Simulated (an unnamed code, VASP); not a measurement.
## GeSe in two plane-wave programs

Wanted: the spread between two codes on one cell, functional and k mesh. Of the first pair: The structure shown is the end of the unnamed-code relaxation below.

Calculated with the unnamed code; plane waves, with VASP 6.6.1 beside it; PBEsol with D3(BJ).

## (1) Starting point

Symmetry: Pnma, No. 62, orthorhombic system. The conventional cell has a = 10.289 Å, b = 3.759 Å, c = 3.961 Å, α = 90.00°, β = 90.00°, γ = 90.00°. Nearest to Ge lie 6 Se at 2.54 to 3.08 Å and 2 Ge at 3.06 Å. Nearest to Se lie 6 Ge at 2.54 to 3.08 Å. Farther neighbours and most contacts between anions are not listed.

## (2) the unnamed code: relaxation, PBEsol with D3(BJ)

The unnamed code runs on its PAW soft_1 files.

This run makes the geometry at which the two programs are then compared.

input.yaml reads:

```yaml
crystal:
  lattice:
    - [10.2830209118, 0.0, 0.0]
    - [0.0, 3.7497934654, 0.0]
    - [0.0, 0.0, 3.9724536624]
  atoms:
    - { symbol: Ge, position: [0.1138728578, 0.75, 0.9169737631] }
    - { symbol: Ge, position: [0.6138728578, 0.75, 0.5830262369] }
    - { symbol: Ge, position: [0.3861271422, 0.25, 0.4169737631] }
    - { symbol: Ge, position: [0.8861271422, 0.25, 0.0830262369] }
    - { symbol: Se, position: [0.858211066, 0.75, 0.5106478175] }
    - { symbol: Se, position: [0.358211066, 0.75, -0.0106478175] }
    - { symbol: Se, position: [0.641788934, 0.25, 1.0106478175] }
    - { symbol: Se, position: [0.141788934, 0.25, 0.4893521825] }
kpoints:
  mp_grid: { grid: [4, 8, 8] }
hamiltonian:
  xc: pbesol
  dispersion: d3bj
  pseudopotentials: { kind: paw, paw: { folder: soft_1 }, xc_functional: pbe }
scf:
  occupations: { method: gaussian, width: 0.01 }
output:
  forces: true
  stress: true
  eigenvalues: true
relax:
  adjacent_minimum: "off"
  f_tol: 0.001
  max_steps: 60
  cell: { stress_tol: 0.01, fix: [volume] }
```

Run with:

```console
dft run input.yaml --threads 4 --pin off --max-ram 16384MiB --backend cpu --events-out ev --progress --plain --runs-dir out
```

Numbers of over 12 decimals in the logs are rounded to 6 here.

What it wrote:

```text
Engine: dft, x86_64-unknown-linux-gnu
Pseudopotentials: kind: paw
Pseudopotential: Ge, paw, valence charge 14, recommended cutoff 420 eV (normal), soft_1/Ge.paw
Pseudopotential: Se, paw, valence charge 16, recommended cutoff 420 eV (normal), soft_1/Se.paw
Functional definition: PBEsol
  exchange = pbesol_x
  correlation = pbesol_c
Crystal: 8 atoms, lattice volume = 153.175 Å³
Basis set: ecut = 420 eV, 2975 PW (Γ), exchange–correlation on 144×54×54 points (8 copies of the dense FFT grid, shifted against one another)
Bands: 72, of which v1, the nominal top of the filled ones, is band 60 counted from 1 (59 counted from 0)
Symmetry: 8 space group operations
Space group: Pnma (ITA 62), of the structure as read, at distance tolerance 5.4e-5 Å
k-points: 75 of 256
Non-local potential: Ge, projectors of the file, l = 0: 2, l = 1: 2, l = 2: 3, l = 3: 1
Non-local potential: Se, projectors of the file, l = 0: 2, l = 1: 2, l = 2: 3, l = 3: 1
PAW form: soft (Blöchl's): semilocal exchange-correlation on the pseudo side does not see the compensation charge
PAW frozen core: Ge, regenerated for the run's functional, and the local potential with it (the file was generated under x = pbe(κ = 0.804, μ = 0.219515), c = pbe(β = 0.066725))
PAW frozen core: Se, regenerated for the run's functional, and the local potential with it (the file was generated under x = pbe(κ = 0.804, μ = 0.219515), c = pbe(β = 0.066725))
PAW one-centre angular grid: Ge, 590 points (default); XC on 64 Gauss nodes
PAW one-centre angular grid: Se, 590 points (default); XC on 64 Gauss nodes
Initial density: superposition of atomic densities (chi_scale 0.1, normalization cell, long waves kept (reshape's long-wave potential 0.02 eV rms))
Initial wavefunctions: pseudopotential atomic-orbital guess
Functional: x = pbesol(κ = 0.804, μ = 0.123457), c = pbesol(β = 0.046)
SCF iter   1: F=—  HF=-38716.233968 eV  |F-HF|=—  |Δ(HF+E_count)|=         —  Δρ=3.92e-2  dr2=3.43e0  ethr=3.10e-3  ⟨swp⟩=6.0  Hψ=17745  notcnv=0
preconditioner: auto → Resta (q_TF=auto, 2.620 Å⁻¹)  ε∞=2.8  [insulator: Δε(μ)=0.123 eV  Ē_g=19.893 eV  σ=0.010 eV  W_gap=0.75  n_scr=56 (ndim 8)  ℏωp=26.8 eV  f_vac=0.000  D(μ)=1.40/eV (n_scr^D=4)  ε∞_Penn≈2.8]
SCF iter   2: F=—  HF=-38715.388220 eV  |F-HF|=—  |Δ(HF+E_count)|=   8.46e-1  Δρ=1.90e-2  dr2=7.96e-1  ethr=2.86e-3  ⟨swp⟩=2.0  Hψ=6692  notcnv=0  defer=432
SCF iter   3: F=—  HF=-38715.141352 eV  |F-HF|=—  |Δ(HF+E_count)|=   2.47e-1  Δρ=3.59e-3  dr2=2.49e-2  ethr=6.63e-4  ⟨swp⟩=3.5  Hψ=8517  notcnv=0  defer=432
SCF iter   4: F=—  HF=-38715.126130 eV  |F-HF|=—  |Δ(HF+E_count)|=   1.52e-2  Δρ=1.32e-3  dr2=2.20e-3  ethr=2.08e-5  ⟨swp⟩=3.0  Hψ=8965  notcnv=0  defer=432
SCF iter   5: F=—  HF=-38715.126817 eV  |F-HF|=—  |Δ(HF+E_count)|=   6.87e-4  Δρ=2.87e-4  dr2=1.45e-4  ethr=1.83e-6  ⟨swp⟩=2.0  Hψ=8456  notcnv=0  defer=432
SCF iter   6: F=—  HF=-38715.126790 eV  |F-HF|=—  |Δ(HF+E_count)|=   2.66e-5  Δρ=7.00e-5  dr2=5.84e-6  ethr=1.21e-7  ⟨swp⟩=2.0  Hψ=7969  notcnv=0  defer=432
SCF iter   7: F=—  HF=-38715.126790 eV  |F-HF|=—  |Δ(HF+E_count)|=   4.85e-7  Δρ=1.32e-5  dr2=2.36e-7  ethr=4.86e-9  ⟨swp⟩=2.0  Hψ=9881  notcnv=0  defer=432
SCF iter   8: F=-38715.126789 eV  HF=-38715.126789 eV  |F-HF|=3.51e-8  |Δ(HF+E_count)|=   1.88e-7  Δρ=5.06e-6  dr2=3.43e-8  ethr=8.33e-11  ⟨swp⟩=9.8  Hψ=25629  notcnv=0
SCF 1 converged in 8 iterations: F = -38715.126789 eV  dr2 = 3.43e-8
  greatest PAW one-centre occupation: 1.000 electrons in one spin orbital (limit 2), on the Se atom at site 7 (counted from 0), in its partial waves of l = 2
relax step   1: F+E_penalty+E_count = -38715.12678942 eV  Δ(F+E_penalty+E_count) = +0.000e0 eV  max|allowed force component| = 9.341e-2 eV/Å  Δτ_max = 0.0000 Å  P = +4.965 GPa  Ω = 153.175 Å³  fix = [volume]  reactions: volume +4.965 GPa  (8 SCF iters, dr2 threshold 1.00e-7 eV, accepted)
Basis set: ecut = 420 eV, 2987 PW (Γ), exchange–correlation on 144×54×54 points (8 copies of the dense FFT grid, shifted against one another)
Initial density: handed on by an earlier stage of this run
Initial wavefunctions: those handed on with the density
iter 1 solved again at ethr=3.76e-6 eV; its pass at ethr=3.10e-3 eV (dr2=4.51e-3 eV) is discarded
SCF iter   1: F=—  HF=-38715.128697 eV  |F-HF|=—  |Δ(HF+E_count)|=         —  Δρ=2.59e-3  dr2=4.53e-3  ethr=3.76e-6  ⟨swp⟩=3.7  Hψ=23206  notcnv=0
preconditioner: auto → Resta (q_TF=auto, 2.620 Å⁻¹)  ε∞=3.0  [insulator: Δε(μ)=0.014 eV  Ē_g=19.173 eV  σ=0.010 eV  W_gap=0.63  n_scr=56 (ndim 8)  ℏωp=26.8 eV  f_vac=0.000  D(μ)=1.85/eV (n_scr^D=4)  ε∞_Penn≈3.0]
[...]
Initial wavefunctions: pseudopotential atomic-orbital guess (no wavefunctions were taken with the density)
[...]
SCF iter   4: F=—  HF=-38715.131341 eV  |F-HF|=—  |Δ(HF+E_count)|=  7.28e-11  Δρ=5.85e-8  dr2=4.39e-12  ethr=1.00e-12  ⟨swp⟩=1.7  Hψ=5913  notcnv=0
iter 5 did not close the SCF: its close was put off for the readings that it lacked (scf_convergence_deferred on its scf_iter line)
SCF iter   5: F=-38715.131341 eV  HF=-38715.131341 eV  |F-HF|=2.18e-11  |Δ(HF+E_count)|=    0.00e0  Δρ=2.64e-8  dr2=6.25e-13  ethr=1.00e-12  ⟨swp⟩=1.0  Hψ=5400  notcnv=0
iter 6 did not close the SCF: its close was put off for the readings that it lacked (scf_convergence_deferred on its scf_iter line)
SCF iter   6: F=-38715.131341 eV  HF=-38715.131341 eV  |F-HF|=7.28e-12  |Δ(HF+E_count)|=  7.28e-12  Δρ=7.57e-9  dr2=6.37e-14  ethr=1.00e-12  ⟨swp⟩=1.0  Hψ=5400  notcnv=0
iter 7 did not close the SCF: its close was put off for the readings that it lacked (scf_convergence_deferred on its scf_iter line)
SCF iter   7: F=-38715.131341 eV  HF=-38715.131341 eV  |F-HF|=1.46e-11  |Δ(HF+E_count)|=    0.00e0  Δρ=9.87e-10  dr2=1.49e-15  ethr=1.00e-12  ⟨swp⟩=1.0  Hψ=5400  notcnv=0
iter 8 did not close the SCF: its close was put off for the readings that it lacked (scf_convergence_deferred on its scf_iter line)
SCF iter   8: F=-38715.131341 eV  HF=-38715.131341 eV  |F-HF|=1.46e-11  |Δ(HF+E_count)|=  7.28e-12  Δρ=4.55e-10  dr2=2.72e-16  ethr=1.00e-12  ⟨swp⟩=1.0  Hψ=5400  notcnv=0
SCF iter   9: F=-38715.131341 eV  HF=-38715.131341 eV  |F-HF|=7.28e-12  |Δ(HF+E_count)|=  7.28e-12  Δρ=1.55e-10  dr2=3.08e-17  ethr=1.00e-12  ⟨swp⟩=2.0  Hψ=15122  notcnv=0
SCF 7 converged in 9 iterations: F = -38715.131341 eV  dr2 = 3.08e-17
relax step   7: F+E_penalty+E_count = -38715.13134107 eV  Δ(F+E_penalty+E_count) = +2.522e-6 eV  max|allowed force component| = 8.384e-4 eV/Å  Δτ_max = 0.0000 Å  P = +4.528 GPa  Ω = 153.175 Å³  fix = [volume]  reactions: volume +4.528 GPa  stress off target by 7.57e-3 GPa on what of the cell is left free  SCF on the basis re-selected at this cell (its energy is not comparable with the rows above)  (9 SCF iters)
basis re-selected at this cell: Δ(F+E_penalty+E_count) = +2.522e-6 eV, ΔP = -0.001 GPa vs the last step (what re-selecting the basis moved, of the pressure what is left beyond the Pulay correction that the steps carried, after the strain that the cell walked since its last selection, with what the two solves' SCF thresholds leave and, on support functions, any second-order correction that the steps lacked; it is no m [...]
SCF converged after 9 iterations
Free energy (F): -38715.131341 eV
Harris-Foulkes:  -38715.131341 eV  (|F-HF|=7.28e-12)
Internal energy: -38715.131267 eV  (E = F + TS)
E sigma→0 (E₀):  -38715.131304 eV
Entropy (-TS):   -0.000075 eV (-0.009 meV/atom)
Fermi energy:    11.172145 eV
--- Per-component energies (eV) ---
  E_band       = -1825.911216
  E_kinetic    = 820.954605
  E_local      = -17095.986082  (includes V_loc(G=0)·N_el)
  E_nonlocal   = -550.694504
  E_hartree    = 8757.208732
  E_xc         = -631.222667
  E_vxc        = -632.126437  (∫ρ·V_xc dr)
  E_paw        = -16211.900788  (= ΣΔE_a)
  E_vpaw       = -1882.474832  (= ΣTr[D̂ρ^β])
  E_aug_tail   = -0.001432  (compensation charges beyond the density's cutoff)
  E_ewald      = -13808.341678
  E_disp       = -2.853011  (pairwise vdW)
  E_core_change = 7.705558  (= ΣΔE_core)
  E_smearing   = -0.000075  (= −TS)
  E_closure    = -0.000000  (closes the sum)
  Σ components = -38715.131341   (vs F -38715.131341, Δ=0.00e0)
--- Forces (eV/Å), atoms counted from 1 ---
  atom   1  Ge    -0.00061407    -0.00000000     0.00080617
  atom   2  Ge    -0.00061407     0.00000000    -0.00080617
  atom   3  Ge     0.00061407    -0.00000000     0.00080617
  atom   4  Ge     0.00061407     0.00000000    -0.00080617
  atom   5  Se    -0.00063435    -0.00000000     0.00083844
  atom   6  Se    -0.00063435     0.00000000    -0.00083844
  atom   7  Se     0.00063435    -0.00000000     0.00083844
  atom   8  Se     0.00063435     0.00000000    -0.00083844
  max |Σ_I F_I| component: 2.17e-19 eV/Å
--- Stress (GPa, compression-positive) ---
        4.520804       0.000000       0.000000
        0.000000       4.532430       0.000000
        0.000000       0.000000       4.531886
  P = ⅓ Tr σ = 4.5284 GPa (45.284 kbar)
--- Band table (eV; the first three rows and the last of 75) ---
  k-point 0: bands = [... 56 lower, 9.4283, 9.4615, 10.1179, 10.6040, 10.9840, 14.0040, 14.1331, 14.2393, ... 8 higher]
  k-point 1: bands = [... 56 lower, 9.4941, 9.9178, 9.9710, 10.6370, 10.9704, 13.8023, 14.1286, 14.1737, ... 8 higher]
  k-point 2: bands = [... 56 lower, 9.6189, 9.9291, 10.6050, 10.7700, 11.3365, 12.7554, 12.8579, 13.2961, ... 8 higher]
  k-point 74: bands = [... 56 lower, 9.2377, 9.2377, 9.2377, 9.2377, 13.1967, 13.1967, 13.1967, 13.1967, ... 8 higher]
--- Relaxed structure (6 steps of the walk, 6 accepted, 1 SCFs on fresh bases) ---
  F+E_penalty+E_count = -38715.13134107 eV   max|allowed force component| = 8.384e-4 eV/Å   (the final SCF, on the basis selected at the relaxed cell)
  cell:  # Å, volume = 153.1747 Å³
    - [10.288735, 0, 0]
    - [0, 3.759005, -1.1513146764231e-19]
    - [0, -1.2196789623569156e-19, 3.960519]
  atoms:
    - { symbol: Ge, position: [0.113259, 0.75, 0.921936] }
    - { symbol: Ge, position: [0.613259, 0.75, 0.578064] }
    - { symbol: Ge, position: [0.386741, 0.250000, 0.421936] }
    - { symbol: Ge, position: [0.886741, 0.250000, 0.078064] }
    - { symbol: Se, position: [0.858615, 0.75, 0.510705] }
    - { symbol: Se, position: [0.358615, 0.75, -0.010705] }
    - { symbol: Se, position: [0.641385, 0.250000, 1.010705] }
    - { symbol: Se, position: [0.141385, 0.250000, 0.489295] }
```

Elapsed: 72 s, on 4 threads of Intel Xeon Platinum 8488C (Sapphire Rapids), shared host; peak memory 1 GiB.

Reading the cycles: dr2 is the Hartree energy of the density residual (eV), the measure of convergence; HF is the Harris–Foulkes estimate of the energy, which meets the free energy F at convergence.

## (3) VASP: single point, PBEsol with D3(BJ), cell relaxed in part, pair 1

The same cell, functional, mesh and smearing now go to VASP, with its own data sets.

Lines of VASP's logs that name or quote its potential files are left out.

INCAR reads:

```
SYSTEM = GeSe
PREC = Accurate
ENCUT = 500
EDIFF = 1E-06
NELM = 120
ISMEAR = 0
SIGMA = 0.01
LREAL = .FALSE.
ALGO = Normal
GGA = PS
IVDW = 12
NBANDS = 49
LORBIT = 11
LWAVE = .FALSE.
LCHARG = .FALSE.
ISIF = 2
LASPH = .TRUE.
GGA_COMPAT = .FALSE.
KPAR = 2
```

POSCAR reads:

```
GeSe
1.0
   10.2887348421      0.0000000000      0.0000000000
    0.0000000000      3.7590046426      0.0000000000
    0.0000000000      0.0000000000      3.9605187158
Ge Se
4 4
Direct
    0.1132586476      0.7500000000      0.9219361604
    0.6132586476      0.7500000000      0.5780638396
    0.3867413524      0.2500000000      0.4219361604
    0.8867413524      0.2500000000      0.0780638396
    0.8586149757      0.7500000000      0.5107053970
    0.3586149757      0.7500000000      0.9892946030
    0.6413850243      0.2500000000      0.0107053970
    0.1413850243      0.2500000000      0.4892946030
```

KPOINTS reads:

```
Automatic mesh
0
Gamma
4 8 8
0 0 0
```

PAW data sets: Ge_d and Se (PBE family, release 64).

Run with:

```console
mpirun -np 2 vasp_std
```

What it wrote:

```text
[banner, memory and clock lines left out]
running    2 mpi-ranks, on    1 nodes
 distrk:  each k-point on    1 cores,    2 groups
 distr:  one band on    1 cores,    1 groups

 POSCAR found type information on POSCAR GeSe
 POSCAR found :  2 types and       8 ions
|                                                                             |
|               ----> ADVICE to this user running VASP <----                  |
|                                                                             |
|     You enforced a specific xc type in the INCAR file but a different       |
|     [... a line on the potential file left out ...]
|     I HOPE YOU KNOW WHAT YOU ARE DOING!                                     |
|                                                                             |

 LDA part: xc-table for (Slater+PW92), standard interpolation
 POSCAR, INCAR and KPOINTS ok, starting setup
 FFT: planning ... GRIDC
 FFT: planning ... GRID_SOFT
 FFT: planning ... GRID
 WAVECAR not read
 entering main loop
       N       E                     dE             d eps       ncg     rms          rms(c)
DAV:   1     0.914523569256E+03    0.91452E+03   -0.34999E+04  9284   0.366E+03
DAV:   2     0.148386908640E+03   -0.76614E+03   -0.73398E+03  7350   0.981E+02
DAV:   3    -0.219737501203E+02   -0.17036E+03   -0.16240E+03  8252   0.233E+02
DAV:   4    -0.363559219336E+02   -0.14382E+02   -0.14001E+02  8946   0.720E+01
DAV:   5    -0.367988296388E+02   -0.44291E+00   -0.44039E+00  8516   0.135E+01    0.784E+00
DAV:   6    -0.365573842361E+02    0.24145E+00   -0.45111E-01 10295   0.456E+00    0.478E+00
DAV:   7    -0.365224842594E+02    0.34900E-01   -0.23669E-01  9942   0.232E+00    0.627E-01
DAV:   8    -0.365171176976E+02    0.53666E-02   -0.35018E-02  9602   0.157E+00    0.207E-01
DAV:   9    -0.365173141670E+02   -0.19647E-03   -0.31078E-03  8483   0.301E-01    0.648E-02
DAV:  10    -0.365173308533E+02   -0.16686E-04   -0.18209E-04 10140   0.781E-02    0.292E-02
DAV:  11    -0.365173359499E+02   -0.50967E-05   -0.16832E-05 10133   0.389E-02    0.510E-03
DAV:  12    -0.365173354300E+02    0.51988E-06   -0.22149E-06  6346   0.123E-02
   1 F= -.39369556E+02 E0= -.39369520E+02  d E =-.726738E-04
```

OUTCAR, selected parts (step 3):

```text
ion  position               nearest neighbor table
   1  0.113  0.750  0.922-   6 2.54   8 2.56   8 2.56
   2  0.613  0.750  0.578-   5 2.54   7 2.56   7 2.56
   3  0.387  0.250  0.422-   8 2.54   6 2.56   6 2.56
   4  0.887  0.250  0.078-   7 2.54   5 2.56   5 2.56
   5  0.859  0.750  0.511-   2 2.54   4 2.56   4 2.56
   6  0.359  0.750  0.989-   1 2.54   3 2.56   3 2.56
   7  0.641  0.250  0.011-   4 2.54   2 2.56   2 2.56
   8  0.141  0.250  0.489-   3 2.54   1 2.56   1 2.56

  LATTYP: Found a simple orthorhombic cell.
 ALAT       =     3.7590046426
 B/A-ratio  =     1.0536083598
 C/A-ratio  =     2.7370902194

 Subroutine GETGRP returns: Found  8 space group operations
 (whereof  2 operations were pure point group operations)

The static configuration has the point symmetry S_2 .
 The point group associated with its full space group is D_2h.

 Found     75 irreducible k-points:

   k-points           NKPTS =     75   k-points in BZ     NKDIM =     75   number of bands    NBANDS=     49

   dimension x,y,z NGX =    80 NGY =   28 NGZ =   30
   dimension x,y,z NGXF=   160 NGYF=   56 NGZF=   60

   ENCUT  =  500.0 eV  36.75 Ry    6.06 a.u.  18.76  6.85  7.22*2*pi/ulx,y,z

   NELECT =      80.0000    total number of electrons

 k-points in reciprocal lattice and weights: Automatic mesh
   0.00000000  0.00000000  0.00000000       0.004
   0.25000000  0.00000000  0.00000000       0.008
   0.50000000  0.00000000  0.00000000       0.004
   0.00000000  0.12500000  0.00000000       0.008
   0.25000000  0.12500000  0.00000000       0.016
   0.50000000  0.12500000  0.00000000       0.008
   0.00000000  0.25000000  0.00000000       0.008
   0.25000000  0.25000000  0.00000000       0.016
   0.50000000  0.25000000  0.00000000       0.008
[...]
0.25000000  0.50000000  0.50000000       0.008
   0.50000000  0.50000000  0.50000000       0.004

 average (electrostatic) potential at core
       1 -72.8352       2 -72.8352       3 -72.8352       4 -72.8352       5 -52.2007
       6 -52.2007       7 -52.2007       8 -52.2007

 E-fermi :   6.3313

 k-point     1 :       0.0000    0.0000    0.0000
  band No.  band energies     occupation
    ...
     37       4.5922      2.00000
     38       4.6305      2.00000
     39       5.2849      2.00000
     40       5.7738      2.00000
     41       6.1450      2.00000
     42       9.1640      0.00000
     43       9.2911      0.00000
     44       9.3993      0.00000
     45       9.6107      0.00000
     46      10.0378      0.00000
    ...

 k-point     2 :       0.2500    0.0000    0.0000
  band No.  band energies     occupation
    ...
     36       3.7040      2.00000
     37       3.9918      2.00000
     38       4.4443      2.00000
     39       5.4825      2.00000
     40       5.7763      2.00000
     41       7.2910      0.00000
     42       8.7547      0.00000
     43       8.8505      0.00000
     44       9.7232      0.00000
     45      10.0977      0.00000
    ...

 k-point     3 :       0.5000    0.0000    0.0000
  band No.  band energies     occupation
    ...
     36       3.5848      2.00000
     37       4.0639      2.00000
     38       4.0639      2.00000
     39       5.6858      2.00000
     40       5.6858      2.00000
     41       8.5851      0.00000
     42       8.5851      0.00000
     43       8.9571      0.00000
     44       8.9571      0.00000
     45      10.3264      0.00000
    ...

 Edisp (eV)   -2.85222

  Total       4.45659     4.45646     4.45367     0.00000    -0.00000     0.00000
  in kB      46.61512    46.61375    46.58454     0.00000    -0.00000     0.00000
  external pressure =       46.60 kB  Pullay stress =        0.00 kB

  energy-cutoff  :      500.00
  volume of cell :      153.17
      direct lattice vectors                 reciprocal lattice vectors
    10.288734842  0.000000000  0.000000000     0.097193680  0.000000000  0.000000000
     0.000000000  3.759004643  0.000000000     0.000000000  0.266027870  0.000000000
     0.000000000  0.000000000  3.960518716     0.000000000  0.000000000  0.252492179

 POSITION                                       TOTAL-FORCE (eV/Angst)
 -----------------------------------------------------------------------------------
      1.16529      2.81925      3.65135        -0.015275     -0.000000      0.010147
      6.30966      2.81925      2.28943        -0.015275      0.000000     -0.010147
      3.97908      0.93975      1.67109         0.015275     -0.000000      0.010147
      9.12345      0.93975      0.30917         0.015275     -0.000000     -0.010147
      8.83406      2.81925      2.02266         0.009084     -0.000000      0.009243
      3.68969      2.81925      3.91812         0.009084      0.000000     -0.009243
      6.59904      0.93975      0.04240        -0.009084     -0.000000      0.009243
      1.45467      0.93975      1.93786        -0.009084      0.000000     -0.009243
 -----------------------------------------------------------------------------------
    total drift:                                0.000000     -0.000000     -0.000000

  FREE ENERGIE OF THE ION-ELECTRON SYSTEM (eV)
  ---------------------------------------------------
  free  energy   TOTEN  =       -39.3695563377 eV

  energy  without entropy=      -39.3694836639  energy(sigma->0) =      -39.36952000

 total charge
# of ion       s       p       d       tot
------------------------------------------
    1        1.304   0.853  10.053  12.210
    2        1.304   0.853  10.053  12.210
    3        1.304   0.853  10.053  12.210
    4        1.304   0.853  10.053  12.210
    5        1.480   2.325   0.051   3.856
    6        1.480   2.325   0.051   3.856
    7        1.480   2.325   0.051   3.856
    8        1.480   2.325   0.051   3.856
--------------------------------------------------
tot         11.138  12.709  40.417  64.264

[... 3 further parts left out ...]
```

The run ends at a pressure of 4.66 GPa, with forces up to 0.018 eV/Å.

[end of part 1 of 2]

[Lines on the potential files, build, host, timing and source positions are cut from VASP's logs without a mark.]

[Logs are printed without paths, hosts, clocks, repeated set-up lines and the standing remarks that a program may print on its own settings, such as how far it seeks lower states.]

[Hosts, paths, dates, database ids (printed as entryN), source tags and the programs' standing remarks are cut or masked in the printed files.]

[VASP runs that did not converge can be left out without a line of their own.]
